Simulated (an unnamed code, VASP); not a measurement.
# Cross-check of CsSnI3 between VASP and the unnamed code, part 2 of 2

Aim: how closely do two programs agree when they are given the same cell, functional and k mesh? The cell is taken from a series of runs on this material, whose earlier steps may have relaxed, scaled, displaced or heated it; both programs get it as it stands.

VASP 6.6.1 and the unnamed code.

So far: The starting structure; the unnamed code: single point, PBE, spin-orbit coupling.

## (3) VASP: single point, PBE, spin-orbit coupling

Level of this step: VASP Kohn-Sham DFT of a periodic cell, PBE, spin-orbit coupling, VASP PAW PBE potentials, recommended; plane waves and PAW (Cs_sv, I, Sn_d) (VASP).

The same cell, functional and mesh now go to VASP, with its own data sets.

Lines of VASP's logs that name or quote its potential files are left out.

The input, INCAR:

```
ALGO = Normal
EDIFF = 1E-6
ENCUT = 520
GGA = PE
GGA_COMPAT = False
ISIF = 2
ISMEAR = 0
LASPH = True
LCHARG = False
LORBIT = 11
LORBMOM = True
LREAL = False
LSORBIT = True
LWAVE = False
MAGMOM = 0 0 0 0 0 0 0 0 0 0 0 0 0 0 0
NBANDS = 59
NELM = 150
PREC = Accurate
SIGMA = 0.01
```

The input, POSCAR:

```
CsSnI3
1.0
    6.2057000000      0.0000000000      0.0000000000
    0.0000000000      6.2057000000      0.0000000000
    0.0000000000      0.0000000000      6.2057000000
Cs I Sn
1 3 1
Direct
    0.0000000000      0.0000000000      0.0000000000
    0.5000000000      0.5000000000      0.0000000000
    0.5000000000      0.0000000000      0.5000000000
    0.0000000000      0.5000000000      0.5000000000
    0.5000000000      0.5000000000      0.5000000000
```

The input, KPOINTS:

```
k-points
0
Gamma
  4 4 4
```

PAW data sets: Cs_sv, I and Sn_d (PBE family, release 64).

The run is started by

```console
> mpirun -np 1 vasp_ncl > vasp.out
```

Numbers of over 12 decimals in the logs are rounded to 6 here.

Log:

```text
[banner, memory and clock lines left out]
POSCAR found type information on POSCAR CsI Sn
 POSCAR found :  3 types and       5 ions
 LDA part: xc-table for (Slater+PW92), standard interpolation
 POSCAR, INCAR and KPOINTS ok, starting setup
 FFT: planning ... GRIDC
 FFT: planning ... GRID_SOFT
 FFT: planning ... GRID
 WAVECAR not read
 entering main loop
N       E                     dE             d eps       ncg     rms          rms(c)
DAV:   1     0.364714246150E+03    0.36471E+03   -0.17726E+04  1188   0.135E+03
DAV:   2     0.390896286536E+02   -0.32562E+03   -0.31153E+03  1372   0.284E+02
DAV:   3    -0.120982601578E+02   -0.51188E+02   -0.50555E+02  1378   0.134E+02
DAV:   4    -0.147173458768E+02   -0.26191E+01   -0.26088E+01  1432   0.353E+01
DAV:   5    -0.148152155254E+02   -0.97870E-01   -0.97819E-01  1672   0.651E+00    0.682E+00
DAV:   6    -0.145654522506E+02    0.24976E+00   -0.35615E-01  1610   0.329E+00    0.434E+00
DAV:   7    -0.145419134306E+02    0.23539E-01   -0.17024E-01  1608   0.157E+00    0.275E+00
DAV:   8    -0.145500003336E+02   -0.80869E-02   -0.32026E-02  1468   0.800E-01    0.670E-01
DAV:   9    -0.145494597384E+02    0.54060E-03   -0.10982E-02  1562   0.689E-01    0.167E-01
DAV:  10    -0.145497713852E+02   -0.31165E-03   -0.11270E-03  1392   0.168E-01    0.105E-01
DAV:  11    -0.145498469580E+02   -0.75573E-04   -0.14097E-04  1468   0.764E-02    0.362E-02
DAV:  12    -0.145499237936E+02   -0.76836E-04   -0.20802E-04  1341   0.648E-02    0.149E-02
DAV:  13    -0.145499275469E+02   -0.37533E-05   -0.16504E-05  1525   0.201E-02    0.507E-03
DAV:  14    -0.145499278752E+02   -0.32835E-06   -0.34977E-07   941   0.442E-03
   1 F= -.14549928E+02 E0= -.14549928E+02  d E =-.161499E-09  mag=     0.0000    -0.0000     0.0000
```

Parts of OUTCAR (step 3):

```text
 ion  position               nearest neighbor table
   1  0.000  0.000  0.000-
   2  0.500  0.500  0.000-   5 3.10   5 3.10
   3  0.500  0.000  0.500-   5 3.10   5 3.10
   4  0.000  0.500  0.500-   5 3.10   5 3.10
   5  0.500  0.500  0.500-   2 3.10   3 3.10   4 3.10   2 3.10   3 3.10   4 3.10

The overall configuration has the point symmetry O_h .

----------------------------------------------------------------------------------------

  volume of cell :     238.9859

  direct lattice vectors                    reciprocal lattice vectors
     6.205700000  0.000000000  0.000000000     0.161142176  0.000000000  0.000000000
     0.000000000  6.205700000  0.000000000     0.000000000  0.161142176  0.000000000
     0.000000000  0.000000000  6.205700000     0.000000000  0.000000000  0.161142176

 Following reciprocal coordinates:
            Coordinates               Weight
  0.000000  0.000000  0.000000      1.000000
  0.250000  0.000000  0.000000      6.000000
  0.500000  0.000000  0.000000      3.000000
  0.250000  0.250000  0.000000     12.000000
  0.500000  0.250000  0.000000     12.000000
  0.500000  0.500000  0.000000      3.000000
  0.250000  0.250000  0.250000      8.000000
  0.500000  0.250000  0.250000     12.000000
  0.500000  0.500000  0.250000      6.000000
  0.500000  0.500000  0.500000      1.000000
[...]
0.000000000  0.000000000  6.205700000     0.000000000  0.000000000  0.161142176

 POSITION                                       TOTAL-FORCE (eV/Angst)
 -----------------------------------------------------------------------------------
      0.00000      0.00000      0.00000         0.000000      0.000000      0.000000
      3.10285      3.10285      0.00000         0.000000      0.000000      0.000000
      3.10285      0.00000      3.10285         0.000000      0.000000      0.000000
      0.00000      3.10285      3.10285         0.000000      0.000000      0.000000
      3.10285      3.10285      3.10285         0.000000      0.000000      0.000000
 -----------------------------------------------------------------------------------
    total drift:                                0.000000     -0.000000     -0.000000

  FREE ENERGIE OF THE ION-ELECTRON SYSTEM (eV)
  ---------------------------------------------------
  free  energy   TOTEN  =       -14.5499278752 eV

  energy  without entropy=      -14.5499278751  energy(sigma->0) =      -14.54992788

 orbital moment (x)

 # of ion     p       d       tot
 ----------------------------------------
  1         0.000  -0.000   0.000
  2        -0.000   0.000  -0.000
  3         0.000   0.000   0.000
  4        -0.000  -0.000  -0.000
  5        -0.000  -0.000  -0.000
 ----------------------------------------
            0.000  -0.000   0.000

 orbital moment (y)

 # of ion     p       d       tot
 ----------------------------------------
  1         0.000   0.000   0.000
  2         0.000  -0.000   0.000
  3         0.000   0.000   0.000
  4        -0.000   0.000  -0.000
  5         0.000   0.000   0.000
 ----------------------------------------
           -0.000   0.000  -0.000

 orbital moment (z)

 # of ion     p       d       tot
 ----------------------------------------
  1         0.000   0.000   0.000
  2         0.000   0.000   0.000
  3         0.000   0.000   0.000
  4         0.000   0.000   0.000
  5         0.000   0.000   0.000
 ----------------------------------------
            0.000   0.000   0.000

 Spin-Orbit-Coupling matrix elements

 Ion:    1  E_soc:     -0.3240808
 l=   1
     0.0000000    -0.0539859    -0.0539859
    -0.0539859     0.0000000    -0.0539859
    -0.0539859    -0.0539859     0.0000000
 l=   2
     0.0000000    -0.0000046     0.0000000    -0.0000046    -0.0000229
    -0.0000046     0.0000000    -0.0000172    -0.0000046    -0.0000057
     0.0000000    -0.0000172     0.0000000    -0.0000172     0.0000000
    -0.0000046    -0.0000046    -0.0000172     0.0000000    -0.0000057
    -0.0000229    -0.0000057     0.0000000    -0.0000057     0.0000000
 l=   3
     0.0000000     0.0000000     0.0000000     0.0000000     0.0000000     0.0000000     0.0000000
     0.0000000     0.0000000     0.0000000     0.0000000     0.0000000     0.0000000     0.0000000
     0.0000000     0.0000000     0.0000000     0.0000000     0.0000000     0.0000000     0.0000000
     0.0000000     0.0000000     0.0000000     0.0000000     0.0000000     0.0000000     0.0000000
     0.0000000     0.0000000     0.0000000     0.0000000     0.0000000     0.0000000     0.0000000
     0.0000000     0.0000000     0.0000000     0.0000000     0.0000000     0.0000000     0.0000000
     0.0000000     0.0000000     0.0000000     0.0000000     0.0000000     0.0000000     0.0000000

 Ion:    2  E_soc:     -0.2668189
 l=   1
     0.0000000    -0.0453482    -0.0427397
    -0.0453482     0.0000000    -0.0453482
    -0.0427397    -0.0453482     0.0000000
 l=   2
     0.0000000    -0.0000029     0.0000000    -0.0000029    -0.0000042
    -0.0000029     0.0000000     0.0000299    -0.0000135    -0.0000048
     0.0000000     0.0000299     0.0000000     0.0000299     0.0000000
    -0.0000029    -0.0000135     0.0000299     0.0000000    -0.0000048
    -0.0000042    -0.0000048     0.0000000    -0.0000048     0.0000000
 l=   3
     0.0000000     0.0000000     0.0000000     0.0000000     0.0000000     0.0000000     0.0000000
     0.0000000     0.0000000     0.0000000     0.0000000     0.0000000     0.0000000     0.0000000
     0.0000000     0.0000000     0.0000000     0.0000000     0.0000000     0.0000000     0.0000000
     0.0000000     0.0000000     0.0000000     0.0000000     0.0000000     0.0000000     0.0000000
     0.0000000     0.0000000     0.0000000     0.0000000     0.0000000     0.0000000     0.0000000
     0.0000000     0.0000000     0.0000000     0.0000000     0.0000000     0.0000000     0.0000000
     0.0000000     0.0000000     0.0000000     0.0000000     0.0000000     0.0000000     0.0000000

 Ion:    3  E_soc:     -0.2668189
 l=   1
     0.0000000    -0.0453482    -0.0453482
    -0.0453482     0.0000000    -0.0427397
    -0.0453482    -0.0427397     0.0000000
 l=   2
     0.0000000    -0.0000135     0.0000000    -0.0000029     0.0000251
    -0.0000135     0.0000000     0.0000077    -0.0000029     0.0000174
     0.0000000     0.0000077     0.0000000    -0.0000032     0.0000000
    -0.0000029    -0.0000029    -0.0000032     0.0000000    -0.0000011
     0.0000251     0.0000174     0.0000000    -0.0000011     0.0000000
 l=   3
     0.0000000     0.0000000     0.0000000     0.0000000     0.0000000     0.0000000     0.0000000
     0.0000000     0.0000000     0.0000000     0.0000000     0.0000000     0.0000000     0.0000000
     0.0000000     0.0000000     0.0000000     0.0000000     0.0000000     0.0000000     0.0000000
     0.0000000     0.0000000     0.0000000     0.0000000     0.0000000     0.0000000     0.0000000
     0.0000000     0.0000000     0.0000000     0.0000000     0.0000000     0.0000000     0.0000000
     0.0000000     0.0000000     0.0000000     0.0000000     0.0000000     0.0000000     0.0000000
     0.0000000     0.0000000     0.0000000     0.0000000     0.0000000     0.0000000     0.0000000

 Ion:    4  E_soc:     -0.2668189
 l=   1
     0.0000000    -0.0427397    -0.0453482
    -0.0427397     0.0000000    -0.0453482
    -0.0453482    -0.0453482     0.0000000
 l=   2
     0.0000000    -0.0000029     0.0000000    -0.0000135     0.0000251
    -0.0000029     0.0000000    -0.0000032    -0.0000029    -0.0000011
     0.0000000    -0.0000032     0.0000000     0.0000077     0.0000000
    -0.0000135    -0.0000029     0.0000077     0.0000000     0.0000174
     0.0000251    -0.0000011     0.0000000     0.0000174     0.0000000
 l=   3
     0.0000000     0.0000000     0.0000000     0.0000000     0.0000000     0.0000000     0.0000000
     0.0000000     0.0000000     0.0000000     0.0000000     0.0000000     0.0000000     0.0000000
     0.0000000     0.0000000     0.0000000     0.0000000     0.0000000     0.0000000     0.0000000
     0.0000000     0.0000000     0.0000000     0.0000000     0.0000000     0.0000000     0.0000000
     0.0000000     0.0000000     0.0000000     0.0000000     0.0000000     0.0000000     0.0000000
     0.0000000     0.0000000     0.0000000     0.0000000     0.0000000     0.0000000     0.0000000
     0.0000000     0.0000000     0.0000000     0.0000000     0.0000000     0.0000000     0.0000000

 Ion:    5  E_soc:     -0.1006591
 l=   1
     0.0000000    -0.0105722    -0.0105722
    -0.0105722     0.0000000    -0.0105722
    -0.0105722    -0.0105722     0.0000000
 l=   2
     0.0000000    -0.0012008     0.0000000    -0.0012008    -0.0050035
    -0.0012008     0.0000000    -0.0037526    -0.0012008    -0.0012509
     0.0000000    -0.0037526     0.0000000    -0.0037526     0.0000000
    -0.0012008    -0.0012008    -0.0037526     0.0000000    -0.0012509
    -0.0050035    -0.0012509     0.0000000    -0.0012509     0.0000000
 l=   3
     0.0000000     0.0000000     0.0000000     0.0000000     0.0000000     0.0000000     0.0000000
     0.0000000     0.0000000     0.0000000     0.0000000     0.0000000     0.0000000     0.0000000
     0.0000000     0.0000000     0.0000000     0.0000000     0.0000000     0.0000000     0.0000000
     0.0000000     0.0000000     0.0000000     0.0000000     0.0000000     0.0000000     0.0000000
     0.0000000     0.0000000     0.0000000     0.0000000     0.0000000     0.0000000     0.0000000
     0.0000000     0.0000000     0.0000000     0.0000000     0.0000000     0.0000000     0.0000000
     0.0000000     0.0000000     0.0000000     0.0000000     0.0000000     0.0000000     0.0000000

 total charge
# of ion       s       p       d       tot
------------------------------------------
    1        1.830   4.708   0.012   6.550
    2        1.509   2.790   0.011   4.310
    3        1.509   2.790   0.011   4.310
    4        1.509   2.790   0.011   4.310
    5        1.407   0.638   9.993  12.038
--------------------------------------------------
tot          7.764  13.714  10.039  31.518

 magnetization (x)
# of ion       s       p       d       tot
------------------------------------------
    1        0.000  -0.000   0.000   0.000
    2       -0.000   0.000  -0.000   0.000
    3       -0.000  -0.000   0.000  -0.000
    4        0.000  -0.000  -0.000   0.000
    5        0.000   0.000  -0.000   0.000
--------------------------------------------------
tot          0.000  -0.000  -0.000  -0.000

 magnetization (y)
# of ion       s       p       d       tot
------------------------------------------
    1       -0.000   0.000   0.000   0.000
    2       -0.000   0.000  -0.000   0.000
    3        0.000   0.000  -0.000   0.000
    4        0.000   0.000  -0.000   0.000
    5        0.000   0.000  -0.000   0.000
--------------------------------------------------
tot         -0.000   0.000   0.000   0.000

 magnetization (z)
# of ion       s       p       d       tot
------------------------------------------
    1       -0.000  -0.000   0.000  -0.000
    2        0.000  -0.000  -0.000  -0.000
    3       -0.000   0.000  -0.000   0.000
    4       -0.000   0.000   0.000   0.000
    5        0.000  -0.000   0.000   0.000
--------------------------------------------------
tot         -0.000   0.000   0.000  -0.000
```

The run ends at a pressure of 0.74 GPa.

## (4) Comparison

Known differences besides the potentials themselves: spin-orbit coupling enters by fully relativistic files in the unnamed code and inside the spheres in VASP; fixed occupations in the unnamed code, narrow Gaussian smearing in VASP; the data sets hold 74 valence electrons in the unnamed code (on its fully relativistic PAW (standard-fr) files) and 44 in VASP; the cutoff is 420 eV in the unnamed code and 520 eV in VASP. Total energies have different zeros and are not compared.

Compared:

```
              quantity  unnamed  VASP  difference
gap on the k mesh (eV)   0.082  0.075      +0.007
```

A gap on the mesh is an upper bound, since the band edges may lie between its points.

## (5) Results

```json
{
 "difference in gap on the k mesh (single point, PBE, spin-orbit coupling)": "0.0074 eV"
}
```

**Reading.** The difference in gap on the k mesh is 0.0074 eV (single point, PBE, spin-orbit coupling), within the 0.08 eV picked in this series as the mark of a large difference. The data sets hold unlike numbers of valence electrons (74 in the unnamed code and 44 in VASP), so part of the differences may come from the potentials. How closely two codes agree says nothing of how well the functional describes the real material.

[Lines on the potential files, build, host, timing and source positions are cut from VASP's logs without a mark.]

[Logs are printed without paths, hosts, clocks, repeated set-up lines and the standing remarks that a program may print on its own settings, such as how far it seeks lower states.]

[Hosts, paths, dates, database ids (printed as entryN), source tags and the programs' standing remarks are cut or masked in the printed files.]

[VASP runs that did not converge can be left out without a line of their own.]
